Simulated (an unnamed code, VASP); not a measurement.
# Cross-check of In17Ga15As32 (In0.535Ga0.465As, zincblende random alloy) between VASP and the unnamed code

Aim: how closely do two programs agree when they are given the same cell, functional and k mesh? The cell is invented: As first built, before any earlier steps moved the atoms or strained the cell (in the runner's words): 2x2x2 conventional cells of the InAs type (64 atoms: 15 Ga, 32 As, 17 In); In/Ga share their sites, one random draw; start lattice by linear mixing of the end members' cells; atoms moved at random by 0.02 A. It may not be a known or stable phase. The structure shown is the end of the unnamed-code relaxation below.

Program: the unnamed code. Level of theory: plane waves, with VASP 6.6.1 beside it; PBE. Results are calculated unless marked as measured.

## (1) The structure

The cell holds 64 atoms: 15 Ga, 32 As and 17 In. Its edges and angles: a = 11.961 Å, b = 11.962 Å, c = 11.952 Å, α = 90.0°, β = 90.0°, γ = 90.0°. It derives from InAs (InAs type, space group 216), repeated 2×2×2. As first built, before any earlier steps moved the atoms or strained the cell (in the runner's words): 2x2x2 conventional cells of the InAs type (64 atoms: 15 Ga, 32 As, 17 In); In/Ga share their sites, one random draw; start lattice by linear mixing of the end members' cells; atoms moved at random by 0.02 A.

## (2) the unnamed code: relaxation, PBE

The unnamed code runs on its default PAW (the set named soft_2) files.

This run makes the geometry at which the two programs are then compared.

input.yaml

```yaml
crystal:
  lattice:
    - [11.71646, 0.0, 0.0]
    - [0.0, 11.71646, 0.0]
    - [0.0, 0.0, 11.71646]
  atoms:
    - { symbol: Ga, position: [0.24784, 0.00046, 0.25027] }
    - { symbol: Ga, position: [0.99968, 0.9957, 0.49908] }
    - { symbol: Ga, position: [0.99992, 0.25019, 0.74739] }
    - { symbol: Ga, position: [0.24918, 0.99833, 0.74862] }
    - { symbol: Ga, position: [0.00181, 0.49862, 0.99994] }
    - { symbol: Ga, position: [0.25151, 0.499, 0.24981] }
    - { symbol: Ga, position: [0.00019, 0.50011, 0.49791] }
    - { symbol: Ga, position: [0.00013, 0.75232, 0.74736] }
    - { symbol: Ga, position: [0.25147, 0.7502, 0.49891] }
    - { symbol: Ga, position: [0.50341, 0.0013, 0.99795] }
    - { symbol: Ga, position: [0.75013, 0.25098, 0.49968] }
    - { symbol: Ga, position: [0.50117, 0.74989, 0.25114] }
    - { symbol: Ga, position: [0.75246, 0.49885, 0.25035] }
    - { symbol: Ga, position: [0.49921, 0.50022, 0.49797] }
    - { symbol: Ga, position: [0.49901, 0.74967, 0.75153] }
    - { symbol: As, position: [0.12695, 0.12274, 0.37364] }
    - { symbol: As, position: [0.1261, 0.3716, 0.12421] }
    - { symbol: As, position: [0.37483, 0.12715, 0.12618] }
    - { symbol: As, position: [0.37444, 0.37437, 0.37457] }
    - { symbol: As, position: [0.1276, 0.12427, 0.87448] }
    - { symbol: As, position: [0.1256, 0.37479, 0.62466] }
    - { symbol: As, position: [0.3731, 0.12498, 0.62424] }
    - { symbol: As, position: [0.37699, 0.37611, 0.87496] }
    - { symbol: As, position: [0.12614, 0.62442, 0.3768] }
    - { symbol: As, position: [0.12499, 0.876, 0.1228] }
    - { symbol: As, position: [0.37559, 0.62212, 0.12153] }
    - { symbol: As, position: [0.37448, 0.87346, 0.37528] }
    - { symbol: As, position: [0.12883, 0.62358, 0.87393] }
    - { symbol: As, position: [0.12535, 0.87584, 0.6247] }
    - { symbol: As, position: [0.37465, 0.6262, 0.62589] }
    - { symbol: As, position: [0.37324, 0.87486, 0.87506] }
    - { symbol: As, position: [0.6232, 0.12544, 0.37354] }
    - { symbol: As, position: [0.62666, 0.37533, 0.12515] }
    - { symbol: As, position: [0.87399, 0.1248, 0.12159] }
    - { symbol: As, position: [0.87307, 0.37562, 0.37137] }
    - { symbol: As, position: [0.62645, 0.12202, 0.87629] }
    - { symbol: As, position: [0.62356, 0.37633, 0.62522] }
    - { symbol: As, position: [0.87238, 0.12713, 0.62746] }
    - { symbol: As, position: [0.87489, 0.37453, 0.87473] }
    - { symbol: As, position: [0.62334, 0.62688, 0.37407] }
    - { symbol: As, position: [0.62491, 0.87365, 0.12393] }
    - { symbol: As, position: [0.87282, 0.62715, 0.12474] }
    - { symbol: As, position: [0.87665, 0.87502, 0.37381] }
    - { symbol: As, position: [0.62444, 0.62404, 0.87501] }
    - { symbol: As, position: [0.62436, 0.87449, 0.62265] }
    - { symbol: As, position: [0.87362, 0.62782, 0.62385] }
    - { symbol: As, position: [0.8732, 0.87558, 0.8774] }
    - { symbol: In, position: [0.99752, 0.99964, 0.99892] }
    - { symbol: In, position: [0.99699, 0.25125, 0.24996] }
    - { symbol: In, position: [0.25012, 0.24872, 0.00078] }
    - { symbol: In, position: [0.24908, 0.24976, 0.49811] }
    - { symbol: In, position: [0.99792, 0.75228, 0.24913] }
    - { symbol: In, position: [0.2505, 0.74994, 0.99925] }
    - { symbol: In, position: [0.24913, 0.50108, 0.74948] }
    - { symbol: In, position: [0.49974, 0.25004, 0.25201] }
    - { symbol: In, position: [0.75116, 0.00065, 0.24904] }
    - { symbol: In, position: [0.74764, 0.25162, 0.00165] }
    - { symbol: In, position: [0.49976, 0.00092, 0.50133] }
    - { symbol: In, position: [0.50142, 0.25157, 0.74922] }
    - { symbol: In, position: [0.75259, 0.99787, 0.75147] }
    - { symbol: In, position: [0.50084, 0.50149, 0.00321] }
    - { symbol: In, position: [0.75253, 0.74805, 0.99712] }
    - { symbol: In, position: [0.75139, 0.49827, 0.74998] }
    - { symbol: In, position: [0.75143, 0.74719, 0.4964] }
kpoints:
  mp_grid: { grid: [2, 2, 2], shift: [0.5, 0.5, 0.5] }
hamiltonian:
  xc: pbe
scf:
  occupations: { method: fermi_dirac, width: 0.01 }
output:
  forces: true
  stress: true
relax:
  f_tol: 0.02
  max_steps: 45
  cell: { stress_tol: 0.1 }
```

Command:

```sh
$ dft run input.yaml --threads 32 --pin off --max-ram 143360MiB --backend cuda --events-out ev --progress --plain --runs-dir out
```

Numbers of over 12 decimals in the logs are rounded to 6 here.

Log:

```text
Engine: dft, aarch64-unknown-linux-gnu
Pseudopotentials: kind: paw
Pseudopotential: Ga, paw, valence charge 13, recommended cutoff 420 eV (normal), Ga.paw
Pseudopotential: As, paw, valence charge 15, recommended cutoff 420 eV (normal), As.paw
Pseudopotential: In, paw, valence charge 13, recommended cutoff 420 eV (normal), In.paw
device memory: the entry about to start is reckoned to put 21.5 GiB on a device that reports 182.5 GiB free
GPU FFT provider: cuFFT
GPU libraries: cuBLAS 13.8.1, cuFFT 12.4.0, cuSOLVER 12.3.2
GPU matrix products: emulated (plane waves: as basis.precision tells), large ones in fixed point in workspaces of 1.00 GiB
Crystal: 64 atoms, lattice volume = 1608.382 Å³
Basis set: ecut = 420 eV, 31439 PW (Γ), exchange–correlation on 160×160×160 points (8 copies of the dense FFT grid, shifted against one another)
Bands: 538, of which v1, the nominal top of the filled ones, is band 448 counted from 1 (447 counted from 0)
k-points: 4 of 8 (time reversal used)
GPU buffer pool allocated for 512000 grid points (all kernels)
GPU transforms: local potential and band sums: pruned to the plane-wave sphere, on 80×80×80
relax step   1: F+E_penalty+E_count = -307317.98124419 eV  Δ(F+E_penalty+E_count) = +0.000e0 eV  max|allowed force component| = 2.070e0 eV/Å  Δτ_max = 0.0000 Å  P = +4.852 GPa  Ω = 1608.382 Å³  (9 SCF iters, dr2 threshold 1.00e-7 eV, accepted)
[...]
relax step   2: F+E_penalty+E_count = -307322.54458859 eV  Δ(F+E_penalty+E_count) = -4.563e0 eV  max|allowed force component| = 1.898e-1 eV/Å  Δτ_max = 0.1949 Å  P = -0.680 GPa  Ω = 1733.292 Å³  energy of the carried Pulay correction = -2.650e-2 eV  (8 SCF iters, dr2 threshold 6.40e-6 eV, accepted)
[...]
relax step   3: F+E_penalty+E_count = -307322.63741068 eV  Δ(F+E_penalty+E_count) = -9.282e-2 eV  max|allowed force component| = 1.168e-1 eV/Å  Δτ_max = 0.0724 Å  P = +0.358 GPa  Ω = 1699.467 Å³  energy of the carried Pulay correction = -1.952e-2 eV  (7 SCF iters, dr2 threshold 2.25e-6 eV, accepted)
[...]
relax step   4: F+E_penalty+E_count = -307322.66957219 eV  Δ(F+E_penalty+E_count) = -3.216e-2 eV  max|allowed force component| = 9.686e-3 eV/Å  Δτ_max = 0.0202 Å  P = +0.020 GPa  Ω = 1710.013 Å³  energy of the carried Pulay correction = -2.171e-2 eV  (6 SCF iters, dr2 threshold 8.53e-7 eV, accepted)
[...]
relax step   5: F+E_penalty+E_count = -307322.69100600 eV  Δ(F+E_penalty+E_count) = -2.143e-2 eV  max|allowed force component| = 9.660e-3 eV/Å  Δτ_max = 0.0000 Å  P = +0.020 GPa  Ω = 1710.013 Å³  stress off target by 2.44e-2 GPa  SCF on the basis re-selected at this cell (its energy is not comparable with the rows above)  (7 SCF iters)
basis re-selected at this cell: Δ(F+E_penalty+E_count) = -2.143e-2 eV, ΔP = -0.001 GPa vs the last step (what re-selecting the basis moved, of the pressure what is left beyond the Pulay correction that the steps carried, after the strain that the cell walked since its last selection, with what the two solves' SCF thresholds leave and, on support functions, any second-order correction that the steps lacked; it is no m [...]
SCF converged after 7 iterations
Free energy (F): -307322.691006 eV
Internal energy: -307322.691006 eV  (E = F + TS)
E sigma→0 (E₀):  -307322.691006 eV
Fermi energy:    7.582134 eV
--- Forces (eV/Å), atoms counted from 1 ---
  max |Σ_I F_I| component: 7.16e-7 eV/Å
--- Stress (GPa, compression-positive) ---
        0.020470       0.003073      -0.000361
        0.003073       0.018108       0.004395
       -0.000361       0.004395       0.019983
  P = ⅓ Tr σ = 0.0195 GPa (0.195 kbar)
--- Band table (eV) ---
--- Relaxed structure (4 steps of the walk, 4 accepted, 1 SCFs on fresh bases) ---
  F+E_penalty+E_count = -307322.69100600 eV   max|allowed force component| = 9.660e-3 eV/Å   (the final SCF, on the basis selected at the relaxed cell)
  cell:  # Å, volume = 1710.0134 Å³
    - [11.960506, 0.00288457, -0.000391472]
    - [0.00288457, 11.961693, -0.000637753]
    - [-0.000391472, -0.000637753, 11.952461]
  atoms:
    [... one line an atom ...]
```

Elapsed: 7.7 s, on 1 × NVIDIA GB200 with 32 threads of Arm Neoverse V2, shared host; peak memory 1.7 GiB.

## (3) VASP: single point, PBE

The same cell, functional, mesh and smearing now go to VASP, with its own data sets.

Lines of VASP's logs that name or quote its potential files are left out.

INCAR

```
SYSTEM = In17Ga15As32
PREC = Accurate
ENCUT = 400
EDIFF = 1E-06
NELM = 120
ISMEAR = -1
SIGMA = 0.01
LREAL = Auto
ALGO = Normal
GGA = PE
NBANDS = 336
LORBIT = 11
LWAVE = .FALSE.
LCHARG = .FALSE.
ISIF = 2
ISYM = 0
LASPH = .TRUE.
GGA_COMPAT = .FALSE.
EFERMI = MIDGAP
KPAR = 4
```

POSCAR

```
In17Ga15As32
1.0
   11.9605060000      0.0028850000     -0.0003910000
    0.0028850000     11.9616930000     -0.0006380000
   -0.0003910000     -0.0006380000     11.9524610000
Ga As In
15 32 17
Direct
    0.2517500000      0.9943000000      0.2513100000
    0.0046900000      0.0001600000      0.5027300000
    0.0003700000      0.2503900000      0.7441200000
    0.2481200000      0.9960600000      0.7463000000
    0.0002900000      0.4998100000      0.0006300000
    0.2496000000      0.5041700000      0.2552700000
    0.0002400000      0.5003700000      0.5003800000
    0.0049700000      0.7492900000      0.7459900000
    0.2504500000      0.7489700000      0.4997200000
    0.4945500000      0.9946200000      0.0005600000
    0.7539300000      0.2560100000      0.4996900000
    0.4946200000      0.7475300000      0.2514300000
    0.7501500000      0.5007200000      0.2531800000
    0.5003500000      0.5046100000      0.4942200000
    0.4957000000      0.7525300000      0.7461000000
    0.1270400000      0.1122900000      0.3730800000
    0.1275700000      0.3882200000      0.1272100000
    0.3735300000      0.1127000000      0.1271000000
    0.3727700000      0.3859800000      0.3757800000
    0.1257800000      0.1255600000      0.8579600000
    0.1129900000      0.3754500000      0.6221800000
    0.3669900000      0.1183600000      0.6288500000
    0.3748400000      0.3773600000      0.8743600000
    0.1308400000      0.6181100000      0.3847000000
    0.1301600000      0.8797100000      0.1301300000
    0.3716900000      0.6255400000      0.1371000000
    0.3684000000      0.8668400000      0.3699800000
    0.1140700000      0.6270400000      0.8761500000
    0.1273400000      0.8725700000      0.6240300000
    0.3803800000      0.6317100000      0.6175700000
    0.3774400000      0.8791200000      0.8668000000
    0.6306600000      0.1321100000      0.3848700000
    0.6327000000      0.3814800000      0.1306200000
    0.8775400000      0.1236700000      0.1245600000
    0.8704800000      0.3845100000      0.3815200000
    0.6195200000      0.1174500000      0.8833000000
    0.6242200000      0.3764200000      0.6119200000
    0.8805800000      0.1324200000      0.6175900000
    0.8881500000      0.3732800000      0.8733300000
    0.6205800000      0.6223500000      0.3669400000
    0.6110800000      0.8720500000      0.1269900000
    0.8739700000      0.6137200000      0.1263100000
    0.8813000000      0.8802400000      0.3826700000
    0.6167900000      0.6303000000      0.8643900000
    0.6202100000      0.8681700000      0.6289500000
    0.8895800000      0.6260400000      0.6230900000
    0.8822700000      0.8664100000      0.8671200000
    0.0045500000      0.9998100000      0.9937300000
    0.0008200000      0.2541400000      0.2537900000
    0.2477900000      0.2479300000      0.9997800000
    0.2463700000      0.2496900000      0.4987800000
    0.0032700000      0.7458700000      0.2540400000
    0.2515600000      0.7514500000      0.9991900000
    0.2463600000      0.5042700000      0.7455000000
    0.4999100000      0.2514300000      0.2515200000
    0.7472500000      0.9994900000      0.2519700000
    0.7524700000      0.2513200000      0.9991000000
    0.4963300000      0.9960100000      0.4990400000
    0.5007600000      0.2477000000      0.7479600000
    0.7524000000      0.0006200000      0.7476900000
    0.5000700000      0.5044900000      0.0037000000
    0.7471800000      0.7476600000      0.9990200000
    0.7543000000      0.4999200000      0.7455800000
    0.7506800000      0.7459800000      0.4995500000
```

KPOINTS

```
Points of the shifted mesh
8
Reciprocal
 0.2500000000  0.2500000000  0.2500000000 1
 0.2500000000  0.2500000000  0.7500000000 1
 0.2500000000  0.7500000000  0.2500000000 1
 0.2500000000  0.7500000000  0.7500000000 1
 0.7500000000  0.2500000000  0.2500000000 1
 0.7500000000  0.2500000000  0.7500000000 1
 0.7500000000  0.7500000000  0.2500000000 1
 0.7500000000  0.7500000000  0.7500000000 1
```

PAW data sets: Ga_d, As and In_d (PBE family, release 64).

Command:

```sh
$ mpirun -np 8 vasp_std
```

Log:

```text
[banner, memory and clock lines left out]
running    8 mpi-ranks, on    1 nodes
[...]
|                                                                             |
|           W    W    AA    RRRRR   N    N  II  N    N   GGGG   !!!           |
|           W    W   A  A   R    R  NN   N  II  NN   N  G    G  !!!           |
|           W    W  A    A  R    R  N N  N  II  N N  N  G       !!!           |
|           W WW W  AAAAAA  RRRRR   N  N N  II  N  N N  G  GGG   !            |
|           WW  WW  A    A  R   R   N   NN  II  N   NN  G    G                |
|           W    W  A    A  R    R  N    N  II  N    N   GGGG   !!!           |
|                                                                             |
|     For optimal performance we recommend to set                             |
|       NCORE = 2 up to number-of-cores-per-socket                            |
|     NCORE specifies how many cores store one orbital (NPAR=cpu/NCORE).      |
|     This setting can greatly improve the performance of VASP for DFT.       |
[...]
|     multi-core architectures or massively parallel machines. Do your        |
|     Unfortunately you need to use the default for GW and RPA                |
|     calculations (for HF NCORE is supported but not extensively tested      |
|     yet).                                                                   |
|                                                                             |

 LDA part: xc-table for (Slater+PW92), standard interpolation
 POSCAR, INCAR and KPOINTS ok, starting setup
[...]
entering main loop
       N       E                     dE             d eps       ncg     rms          rms(c)
DAV:   1     0.640549984520E+04    0.64055E+04   -0.20082E+05  5376   0.180E+03
DAV:   2     0.125447306203E+04   -0.51510E+04   -0.50409E+04  5440   0.524E+02
DAV:   3    -0.657250925595E+02   -0.13202E+04   -0.12378E+04  6272   0.234E+02
DAV:   4    -0.245827391787E+03   -0.18010E+03   -0.17351E+03  6568   0.753E+01
[...]
DAV:  14    -0.254199959747E+03    0.68728E-04   -0.50531E-04  7968   0.146E-01    0.284E-02
DAV:  15    -0.254199992095E+03   -0.32347E-04   -0.39809E-04  7520   0.519E-02    0.227E-02
DAV:  16    -0.254199999399E+03   -0.73039E-05   -0.67163E-05  5768   0.218E-02    0.166E-02
   1 F= -.25420000E+03 E0= -.25420000E+03  d E =-.154319E-20
```

From OUTCAR (step 3):

```text
  Total        0.3485863      0.3273312      0.3333158      0.0313035      0.0394022      0.0194906
  in kB        0.3266039      0.3066892      0.3122964      0.0293294      0.0369174      0.0182614
  external PRESSURE =       0.3151965 kB  Pullay stress =       0.0000000 kB

 POSITION                                       TOTAL-FORCE (eV/Angst)
 -----------------------------------------------------------------------------------
      3.01383     11.89408      3.00304        -0.006420      0.004658     -0.000437
      0.05590      0.00161      6.00886        -0.001581      0.000064      0.001922
      0.00486      2.99461      8.89391         0.001801      0.000088      0.005775
      2.97022     11.91480      8.91939        -0.001906      0.002800      0.005071
      0.00491      5.97857      0.00721        -0.002253     -0.002915     -0.001565
      2.98670      6.03128      3.05069        -0.000754     -0.003302     -0.007986
      0.00412      5.98495      5.98045         0.003540     -0.000437     -0.002377
      0.06131      8.96232      8.91594        -0.002721      0.005942     -0.001728
      2.99747      8.95935      5.97231         0.002462      0.000403     -0.000337
      5.91794     11.89877      0.00587         0.004116      0.002608     -0.009166
      9.01793      3.06417      5.97207        -0.001718     -0.007659     -0.002981
      5.91796      8.94299      3.00454         0.006722     -0.002111     -0.005328
      8.97352      5.99146      3.02551         0.000455     -0.002251      0.000197
      5.98570      6.03712      5.90663        -0.003452     -0.005017      0.010241
[...]
-----------------------------------------------------------------------------------
    total drift:                                0.006229     -0.009775     -0.013901

  FREE ENERGIE OF THE ION-ELECTRON SYSTEM (eV)
  ---------------------------------------------------
  free  energy   TOTEN  =      -254.2000002626 eV

  energy  without entropy=     -254.2000002626  energy(sigma->0) =     -254.20000026

[... 2 further parts left out ...]
```

The run ends at a pressure of 0.03 GPa, with forces up to 0.021 eV/Å.

## (4) Differences

Known differences besides the potentials themselves: the data sets hold 896 valence electrons in the unnamed code (on its default PAW (the set named soft_2) files) and 576 in VASP; the cutoff is 420 eV in the unnamed code and 400 eV in VASP (PREC = Accurate, projectors in real space). Total energies have different zeros and are not compared.

The two programs side by side:

| quantity | unnamed code | VASP | difference |
| --- | --- | --- | --- |
| gap on the k mesh (eV) | 0.946 | 0.942 | +0.004 |

A gap on the mesh is an upper bound, since the band edges may lie between its points.

## (5) Summary of results

| Property | Result |
| --- | --- |
| difference in gap on the k mesh (single point, PBE) | 0.0037 eV |

What this shows: The difference in gap on the k mesh is 0.0037 eV (single point, PBE), within the 0.08 eV picked in this series as the mark of a large difference. The data sets hold unlike numbers of valence electrons (896 in the unnamed code and 576 in VASP), so part of the differences may come from the potentials. How closely two codes agree says nothing of how well the functional describes the real material.

[Lines on the potential files, build, host, timing and source positions are cut from VASP's logs without a mark.]

[Logs are printed without paths, hosts, clocks, repeated set-up lines and the standing remarks that a program may print on its own settings, such as how far it seeks lower states.]

[Hosts, paths, dates, database ids (printed as entryN), source tags and the programs' standing remarks are cut or masked in the printed files.]

[VASP runs that did not converge can be left out without a line of their own.]
